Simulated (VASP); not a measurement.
# Converging a slab model of a single sheet of CrSBr, part 2 of 5

Wanted: the error that each setting leaves in the work function or ionisation potential of a single sheet of CrSBr.

VASP 6.6.1, plane waves and PAW; the level of theory is named at each step.

Still holding for the runs below: The magnetic state follows from one typed start and may not be the lowest.

So far, highest filled level below the vacuum (eV): step 2 (the base run) 5.93.

## (3) Another mesh, mesh points along a 2, k-mesh 2×2×1

Level of this step: LDA, spin-polarised from a ferromagnetic start; plane waves and PAW (Br, Cr, S) (VASP).

The mesh decides how well the Fermi level or the band edge is found.

INCAR reads:

```
SYSTEM = CrSBr
PREC = Normal
ENCUT = 350
EDIFF = 1E-06
NELM = 120
ISMEAR = 0
SIGMA = 0.05
LREAL = .FALSE.
ALGO = Normal
GGA = CA
NBANDS = 32
ISPIN = 2
MAGMOM = 0 0 3 3 0 0
LASPH = .TRUE.
LMAXMIX = 4
LORBIT = 11
LWAVE = .FALSE.
LCHARG = .FALSE.
NCORE = 4
IDIPOL = 3
LDIPOL = .TRUE.
DIPOL = 0.5 0.5 0.5
LVHAR = .TRUE.
LVACPOTAV = .TRUE.
```

POSCAR reads:

```
CrSBr
1.0
    3.5404561400      0.0000000000      0.0000000000
    0.0000000000      4.7554718500      0.0000000000
    0.0000000000      0.0000000000     20.6079277397
Br Cr S
2 2 2
Direct
    0.5000000000      0.5000000000      0.6360623880
    0.0000000000      0.0000000000      0.3639376120
    0.0000000000      0.5000000000      0.5493903630
    0.5000000000      0.0000000000      0.4506096370
    0.0000000000      0.0000000000      0.5287155500
    0.5000000000      0.5000000000      0.4712844500
```

KPOINTS reads:

```
Automatic mesh
0
Gamma
2 2 1
0 0 0
```

PAW data sets: Br, Cr and S (PBE family, release 64).

Launch:

```sh
$ mpirun -np 4 vasp_std
```

What it wrote:

```text
[banner, memory and clock lines left out]
running    4 mpi-ranks, on    1 nodes
 distrk:  each k-point on    4 cores,    1 groups
 distr:  one band on    4 cores,    1 groups

 POSCAR found type information on POSCAR BrCrS
 POSCAR found :  3 types and       6 ions
 [... a notice as in an earlier step ...]

 LDA part: xc-table for (Slater(with rela. corr.)+CA(PZ))
 , standard interpolation
 POSCAR, INCAR and KPOINTS ok, starting setup
 FFT: planning ... GRIDC
 FFT: planning ... GRID_SOFT
 FFT: planning ... GRID
 WAVECAR not read
 entering main loop
       N       E                     dE             d eps       ncg     rms          rms(c)
DAV:   1     0.294671451462E+03    0.29467E+03   -0.10362E+04   512   0.684E+02
DAV:   2     0.161524855023E+02   -0.27852E+03   -0.25961E+03   560   0.194E+02
DAV:   3    -0.389567575644E+02   -0.55109E+02   -0.53143E+02   744   0.928E+01
DAV:   4    -0.416453656984E+02   -0.26886E+01   -0.26779E+01   672   0.288E+01
DAV:   5    -0.417386718637E+02   -0.93306E-01   -0.93257E-01   768   0.473E+00    0.191E+01
DAV:   6    -0.409175270138E+02    0.82114E+00   -0.32533E+01   776   0.606E+01    0.234E+01
DAV:   7    -0.379352921274E+02    0.29822E+01   -0.14448E+01   760   0.648E+01    0.878E+00
DAV:   8    -0.379883694514E+02   -0.53077E-01   -0.21228E+00   680   0.683E+00    0.418E+00
DAV:   9    -0.377370283458E+02    0.25134E+00   -0.36287E-01   816   0.843E+00    0.128E+00
DAV:  10    -0.377374122324E+02   -0.38389E-03   -0.89298E-02   824   0.178E+00    0.763E-01
DAV:  11    -0.377368634288E+02    0.54880E-03   -0.45498E-03   784   0.410E-01    0.268E-01
DAV:  12    -0.377366909308E+02    0.17250E-03   -0.11625E-03   840   0.439E-01    0.142E-01
DAV:  13    -0.377369007175E+02   -0.20979E-03   -0.47275E-04   816   0.126E-01    0.605E-02
DAV:  14    -0.377371395750E+02   -0.23886E-03   -0.47644E-05   768   0.603E-02    0.411E-02
DAV:  15    -0.377374612976E+02   -0.32172E-03   -0.43461E-05   600   0.232E-02    0.283E-02
DAV:  16    -0.377377621670E+02   -0.30087E-03   -0.32158E-05   560   0.198E-02    0.174E-02
DAV:  17    -0.377379136557E+02   -0.15149E-03   -0.18070E-05   616   0.179E-02    0.111E-02
DAV:  18    -0.377379770912E+02   -0.63436E-04   -0.43741E-06   584   0.979E-03    0.537E-03
DAV:  19    -0.377380037893E+02   -0.26698E-04   -0.13849E-06   496   0.858E-03    0.221E-03
DAV:  20    -0.377380120371E+02   -0.82478E-05   -0.36078E-07   408   0.385E-03    0.170E-03
DAV:  21    -0.377380200204E+02   -0.79833E-05   -0.22392E-07   440   0.201E-03    0.984E-04
DAV:  22    -0.377380281435E+02   -0.81231E-05   -0.23916E-07   432   0.182E-03    0.725E-04
DAV:  23    -0.377380339123E+02   -0.57689E-05   -0.13536E-07   424   0.132E-03    0.641E-04
DAV:  24    -0.377380373820E+02   -0.34697E-05   -0.76629E-08   424   0.103E-03    0.350E-04
DAV:  25    -0.377380405255E+02   -0.31435E-05   -0.46773E-08   424   0.919E-04    0.210E-04
DAV:  26    -0.377380423885E+02   -0.18630E-05   -0.32327E-08   408   0.677E-04    0.164E-04
DAV:  27    -0.377380433609E+02   -0.97237E-06   -0.18013E-08   400   0.503E-04
 [... a notice as in an earlier step ...]

   1 F= -.37738043E+02 E0= -.37738020E+02  d E =-.466956E-04  mag=     6.0000
```

The job ended after 7.4 s (4 MPI ranks of Intel Xeon 6975P-C (Granite Rapids), shared host; peak memory 0.5 GiB; 28 s of CPU time).

Parts of OUTCAR (step 3):

```text
 Found      4 irreducible k-points:

   k-points           NKPTS =      4   k-points in BZ     NKDIM =      4   number of bands    NBANDS=     32

   NELECT =      38.0000    total number of electrons

 E-fermi :  -2.4957

 spin component 1
 k-point     1 :       0.0000    0.0000    0.0000
  band No.  band energies     occupation
    ...
     18      -3.6034      1.00000
     19      -3.5598      1.00000
     20      -3.4008      1.00000
     21      -2.9241      1.00000
     22      -2.6079      0.99925
     23      -2.3820      0.00065
     24      -2.1668      0.00000
     25      -0.8656      0.00000
     26      -0.8101      0.00000
     27       1.9462      0.00000
    ...

 k-point     2 :       0.5000    0.0000    0.0000
  band No.  band energies     occupation
    ...
     18      -3.5803      1.00000
     19      -3.3568      1.00000
     20      -3.3568      1.00000
     21      -3.0318      1.00000
     22      -3.0318      1.00000
     23      -2.3583      0.00005
     24      -2.3583      0.00005
     25      -0.9519      0.00000
     26      -0.9519      0.00000
     27       2.6523      0.00000
    ...

 k-point     3 :       0.0000    0.5000    0.0000
  band No.  band energies     occupation
    ...
     18      -3.7748      1.00000
     19      -3.1111      1.00000
     20      -3.1111      1.00000
     21      -3.0461      1.00000
     22      -3.0461      1.00000
     23      -0.6201      0.00000
     24      -0.6201      0.00000
     25      -0.4051      0.00000
     26      -0.4051      0.00000
     27       2.8118      0.00000
    ...

 k-point     4 :       0.5000    0.5000    0.0000
  band No.  band energies     occupation
    ...
     18      -3.6104      1.00000
     19      -3.3329      1.00000
     20      -3.3329      1.00000
     21      -3.0555      1.00000
     22      -3.0555      1.00000
     23      -0.8262      0.00000
     24      -0.8262      0.00000
     25      -0.3955      0.00000
     26      -0.3955      0.00000
     27       3.2957      0.00000
    ...

  Total       -1.5212043     -4.1526795     -5.0171080      0.0000000      0.0000000      0.0000000
  in kB       -7.0244281    -19.1757271    -23.1673777      0.0000000      0.0000000      0.0000000
  external PRESSURE =     -16.4558443 kB  Pullay stress =       0.0000000 kB

 POSITION                                       TOTAL-FORCE (eV/Angst)
 -----------------------------------------------------------------------------------
      1.77023      2.37774     13.10793         0.000000      0.000000     -0.785353
      0.00000      0.00000      7.50000         0.000000      0.000000      0.785353
      0.00000      2.37774     11.32180         0.000000      0.000000      0.124751
      1.77023      0.00000      9.28613         0.000000      0.000000     -0.124751
      0.00000      0.00000     10.89573         0.000000      0.000000     -0.657088
      1.77023      2.37774      9.71220         0.000000      0.000000      0.657088
 -----------------------------------------------------------------------------------
    total drift:                                0.000000     -0.000000      0.000000

  FREE ENERGIE OF THE ION-ELECTRON SYSTEM (eV)
  ---------------------------------------------------
  free  energy   TOTEN  =       -37.7380433609 eV

  energy  without entropy=      -37.7379966653  energy(sigma->0) =      -37.73802001

 vacuum level on the upper side and lower side of the slab         3.318         3.318

 total charge
# of ion       s       p       d       tot
------------------------------------------
    1        1.602   3.213   0.020   4.834
    2        1.602   3.213   0.020   4.834
    3        0.352   0.521   4.248   5.122
    4        0.352   0.521   4.248   5.122
    5        1.316   2.375   0.000   3.691
    6        1.316   2.375   0.000   3.691
--------------------------------------------------
tot          6.539  12.219   8.536  27.293

 magnetization (x)
# of ion       s       p       d       tot
------------------------------------------
    1        0.001  -0.012   0.007  -0.004
    2        0.001  -0.012   0.007  -0.004
    3        0.038   0.045   2.844   2.927
    4        0.038   0.045   2.844   2.927
    5       -0.008  -0.088   0.000  -0.096
    6       -0.008  -0.088   0.000  -0.096
--------------------------------------------------
tot          0.061  -0.110   5.703   5.653

[... 8 parts as in an earlier step ...]

[... 6 further parts left out ...]
```

A gap read on the k-mesh alone can miss the band edges.

Numbers from this step:

- electronic cycles: 27
- free energy (TOTEN): -37.74 eV
- Fermi energy: -2.496 eV
- vacuum levels: 3.318, 3.318 eV
- ionisation potentials of the upper and lower face: 5.926, 5.926 eV
- electron affinities of the upper and lower face: 5.7, 5.7 eV
- highest filled level below the vacuum: 5.926 eV
- gap on the k-mesh: 0.2259 eV
- least direct gap on the k-mesh: 0.2259 eV

Force by atom:

```tsv
atom	x (eV/Å)	y (eV/Å)	z (eV/Å)	size
Br1	0.000	0.000	-0.785	0.785
Br2	0.000	0.000	0.785	0.785
Cr3	0.000	0.000	0.125	0.125
Cr4	0.000	0.000	-0.125	0.125
S5	0.000	0.000	-0.657	0.657
S6	0.000	0.000	0.657	0.657
```

Against the base run its depth below the vacuum changes by -0.00 eV and the energy by +95.9 meV an atom.

## (4) Another mesh, mesh points along a 4, k-mesh 4×4×1

Changes to INCAR since step 3:

```diff
@@ -18,3 +18,4 @@
 LCHARG = .FALSE.
-NCORE = 4
+KPAR = 2
+NCORE = 2
 IDIPOL = 3
```

POSCAR is that of step 3.

KPOINTS reads:

```
Automatic mesh
0
Gamma
4 4 1
0 0 0
```

Launch:

```sh
$ mpirun -np 4 vasp_std
```

What it wrote:

```text
[banner, memory and clock lines left out]
running    4 mpi-ranks, on    1 nodes
[...]
[... a notice as in an earlier step ...]

 LDA part: xc-table for (Slater(with rela. corr.)+CA(PZ))
 , standard interpolation
 POSCAR, INCAR and KPOINTS ok, starting setup
[...]
entering main loop
       N       E                     dE             d eps       ncg     rms          rms(c)
DAV:   1     0.291453852534E+03    0.29145E+03   -0.10367E+04  1152   0.683E+02
DAV:   2     0.146230975441E+02   -0.27683E+03   -0.25865E+03  1224   0.196E+02
DAV:   3    -0.397157223923E+02   -0.54339E+02   -0.52370E+02  1672   0.932E+01
DAV:   4    -0.421399222851E+02   -0.24242E+01   -0.24148E+01  1528   0.270E+01
[...]
DAV:  26    -0.382689795740E+02   -0.16229E-05   -0.27361E-08   920   0.820E-04    0.261E-04
DAV:  27    -0.382689808366E+02   -0.12625E-05   -0.28490E-08   888   0.609E-04    0.823E-05
DAV:  28    -0.382689811459E+02   -0.30940E-06   -0.89676E-09   968   0.492E-04
 [... a notice as in an earlier step ...]

   1 F= -.38268981E+02 E0= -.38268977E+02  d E =-.737278E-05  mag=     6.0000
```

Elapsed: 15 s, on 4 MPI ranks; peak memory 0.73 GiB.

From OUTCAR (step 4):

```text
  Total       -4.6859757     -4.5103991     -3.8338964      0.0000000      0.0000000      0.0000000
  in kB      -21.6383157    -20.8275602    -17.7036902      0.0000000      0.0000000      0.0000000
  external PRESSURE =     -20.0565220 kB  Pullay stress =       0.0000000 kB

 POSITION                                       TOTAL-FORCE (eV/Angst)
 -----------------------------------------------------------------------------------
      1.77023      2.37774     13.10793         0.000000      0.000000     -0.505174
      0.00000      0.00000      7.50000         0.000000      0.000000      0.505174
      0.00000      2.37774     11.32180         0.000000      0.000000     -0.175898
      1.77023      0.00000      9.28613         0.000000      0.000000      0.175898
      0.00000      0.00000     10.89573         0.000000      0.000000     -0.466683
      1.77023      2.37774      9.71220         0.000000      0.000000      0.466683
 -----------------------------------------------------------------------------------
    total drift:                                0.000000     -0.000000      0.000000

  FREE ENERGIE OF THE ION-ELECTRON SYSTEM (eV)
  ---------------------------------------------------
  free  energy   TOTEN  =       -38.2689811459 eV

  energy  without entropy=      -38.2689737732  energy(sigma->0) =      -38.26897746

 magnetization (x)
# of ion       s       p       d       tot
------------------------------------------
    1        0.001   0.013   0.006   0.020
    2        0.001   0.013   0.006   0.020
    3        0.037   0.039   2.833   2.910
    4        0.037   0.039   2.833   2.910
    5       -0.006  -0.093   0.000  -0.100
    6       -0.006  -0.093   0.000  -0.100
--------------------------------------------------
tot          0.064  -0.083   5.679   5.660

[... 1 part as in an earlier step ...]

[... 2 further parts left out ...]
[key lines of the parts left out:]
E-fermi :  -2.4961
```

Against the base run its depth below the vacuum changes by +0.01 eV and the energy by +7.4 meV an atom.

## (5) Another mesh, mesh points along a 10, k-mesh 10×9×1

Changes to INCAR since step 4:

```diff
@@ -18,4 +18,3 @@
 LCHARG = .FALSE.
-KPAR = 2
-NCORE = 2
+KPAR = 4
 IDIPOL = 3
```

POSCAR is that of step 4.

KPOINTS reads:

```
Automatic mesh
0
Gamma
10 9 1
0 0 0
```

Launch:

```sh
$ mpirun -np 4 vasp_std
```

What it wrote:

```text
[banner, memory and clock lines left out]
running    4 mpi-ranks, on    1 nodes
[...]
[... a notice as in an earlier step ...]

 LDA part: xc-table for (Slater(with rela. corr.)+CA(PZ))
 , standard interpolation
 POSCAR, INCAR and KPOINTS ok, starting setup
[...]
entering main loop
       N       E                     dE             d eps       ncg     rms          rms(c)
DAV:   1     0.289590368094E+03    0.28959E+03   -0.10323E+04  3840   0.683E+02
DAV:   2     0.117065183836E+02   -0.27788E+03   -0.25881E+03  4264   0.196E+02
DAV:   3    -0.398759546861E+02   -0.51582E+02   -0.49785E+02  5504   0.915E+01
DAV:   4    -0.421474371041E+02   -0.22715E+01   -0.22595E+01  5136   0.267E+01
[...]
DAV:  26    -0.383212054519E+02   -0.20473E-05   -0.33270E-08  3072   0.909E-04    0.213E-04
DAV:  27    -0.383212066695E+02   -0.12176E-05   -0.24333E-08  3064   0.604E-04    0.849E-05
DAV:  28    -0.383212070423E+02   -0.37284E-06   -0.93118E-09  3056   0.520E-04
 [... a notice as in an earlier step ...]

   1 F= -.38321207E+02 E0= -.38321206E+02  d E =-.147685E-05  mag=     6.0000
```

Elapsed: 42 s, on 4 MPI ranks; peak memory 1.5 GiB.

From OUTCAR (step 5):

```text
  Total       -4.9163187     -4.4440438     -3.8577735      0.0000000      0.0000000      0.0000000
  in kB      -22.7019651    -20.5211527    -17.8139468      0.0000000      0.0000000      0.0000000
  external PRESSURE =     -20.3456882 kB  Pullay stress =       0.0000000 kB

 POSITION                                       TOTAL-FORCE (eV/Angst)
 -----------------------------------------------------------------------------------
      1.77023      2.37774     13.10793         0.000000      0.000000     -0.517809
      0.00000      0.00000      7.50000         0.000000      0.000000      0.517809
      0.00000      2.37774     11.32180         0.000000      0.000000     -0.147832
      1.77023      0.00000      9.28613         0.000000      0.000000      0.147832
      0.00000      0.00000     10.89573         0.000000      0.000000     -0.475304
      1.77023      2.37774      9.71220         0.000000      0.000000      0.475304
 -----------------------------------------------------------------------------------
    total drift:                                0.000000     -0.000000      0.000000

  FREE ENERGIE OF THE ION-ELECTRON SYSTEM (eV)
  ---------------------------------------------------
  free  energy   TOTEN  =       -38.3212070423 eV

  energy  without entropy=      -38.3212055654  energy(sigma->0) =      -38.32120630

 magnetization (x)
# of ion       s       p       d       tot
------------------------------------------
    1        0.001   0.014   0.006   0.021
    2        0.001   0.014   0.006   0.021
    3        0.038   0.037   2.839   2.913
    4        0.038   0.037   2.839   2.913
    5       -0.005  -0.097   0.000  -0.102
    6       -0.005  -0.097   0.000  -0.102
--------------------------------------------------
tot          0.066  -0.092   5.690   5.664

[... 1 part as in an earlier step ...]

[... 2 further parts left out ...]
[key lines of the parts left out:]
E-fermi :  -2.4842
```

Against the base run its depth below the vacuum changes by -0.00 eV and the energy by -1.3 meV an atom.

## (6) Comparing the runs

Times are for 4 MPI ranks of Intel Xeon 6975P-C (Granite Rapids), shared host. The runs compared:

```tsv
no.	mesh points along a	highest filled level below the vacuum (eV)	energy at zero smearing (eV)	time	memory (GiB)
1	2	5.926	-37.74	7.4 s	0.5
2	4	5.940	-38.27	15 s	0.73
3	10	5.926	-38.32	42 s	1.5
```

[end of part 2 of 5]

[Lines on the potential files, build, host, timing and source positions are cut from VASP's logs without a mark.]

[Logs are printed without paths, hosts, clocks, repeated set-up lines and the standing remarks that a program may print on its own settings, such as how far it seeks lower states.]

[Hosts, paths, dates, database ids (printed as entryN), source tags and the programs' standing remarks are cut or masked in the printed files.]

[In band tables of VASP the shares of atoms and orbitals are scaled to a sum of 1 inside the atoms' spheres.]

[Runs that stopped without an error message from VASP are left out.]
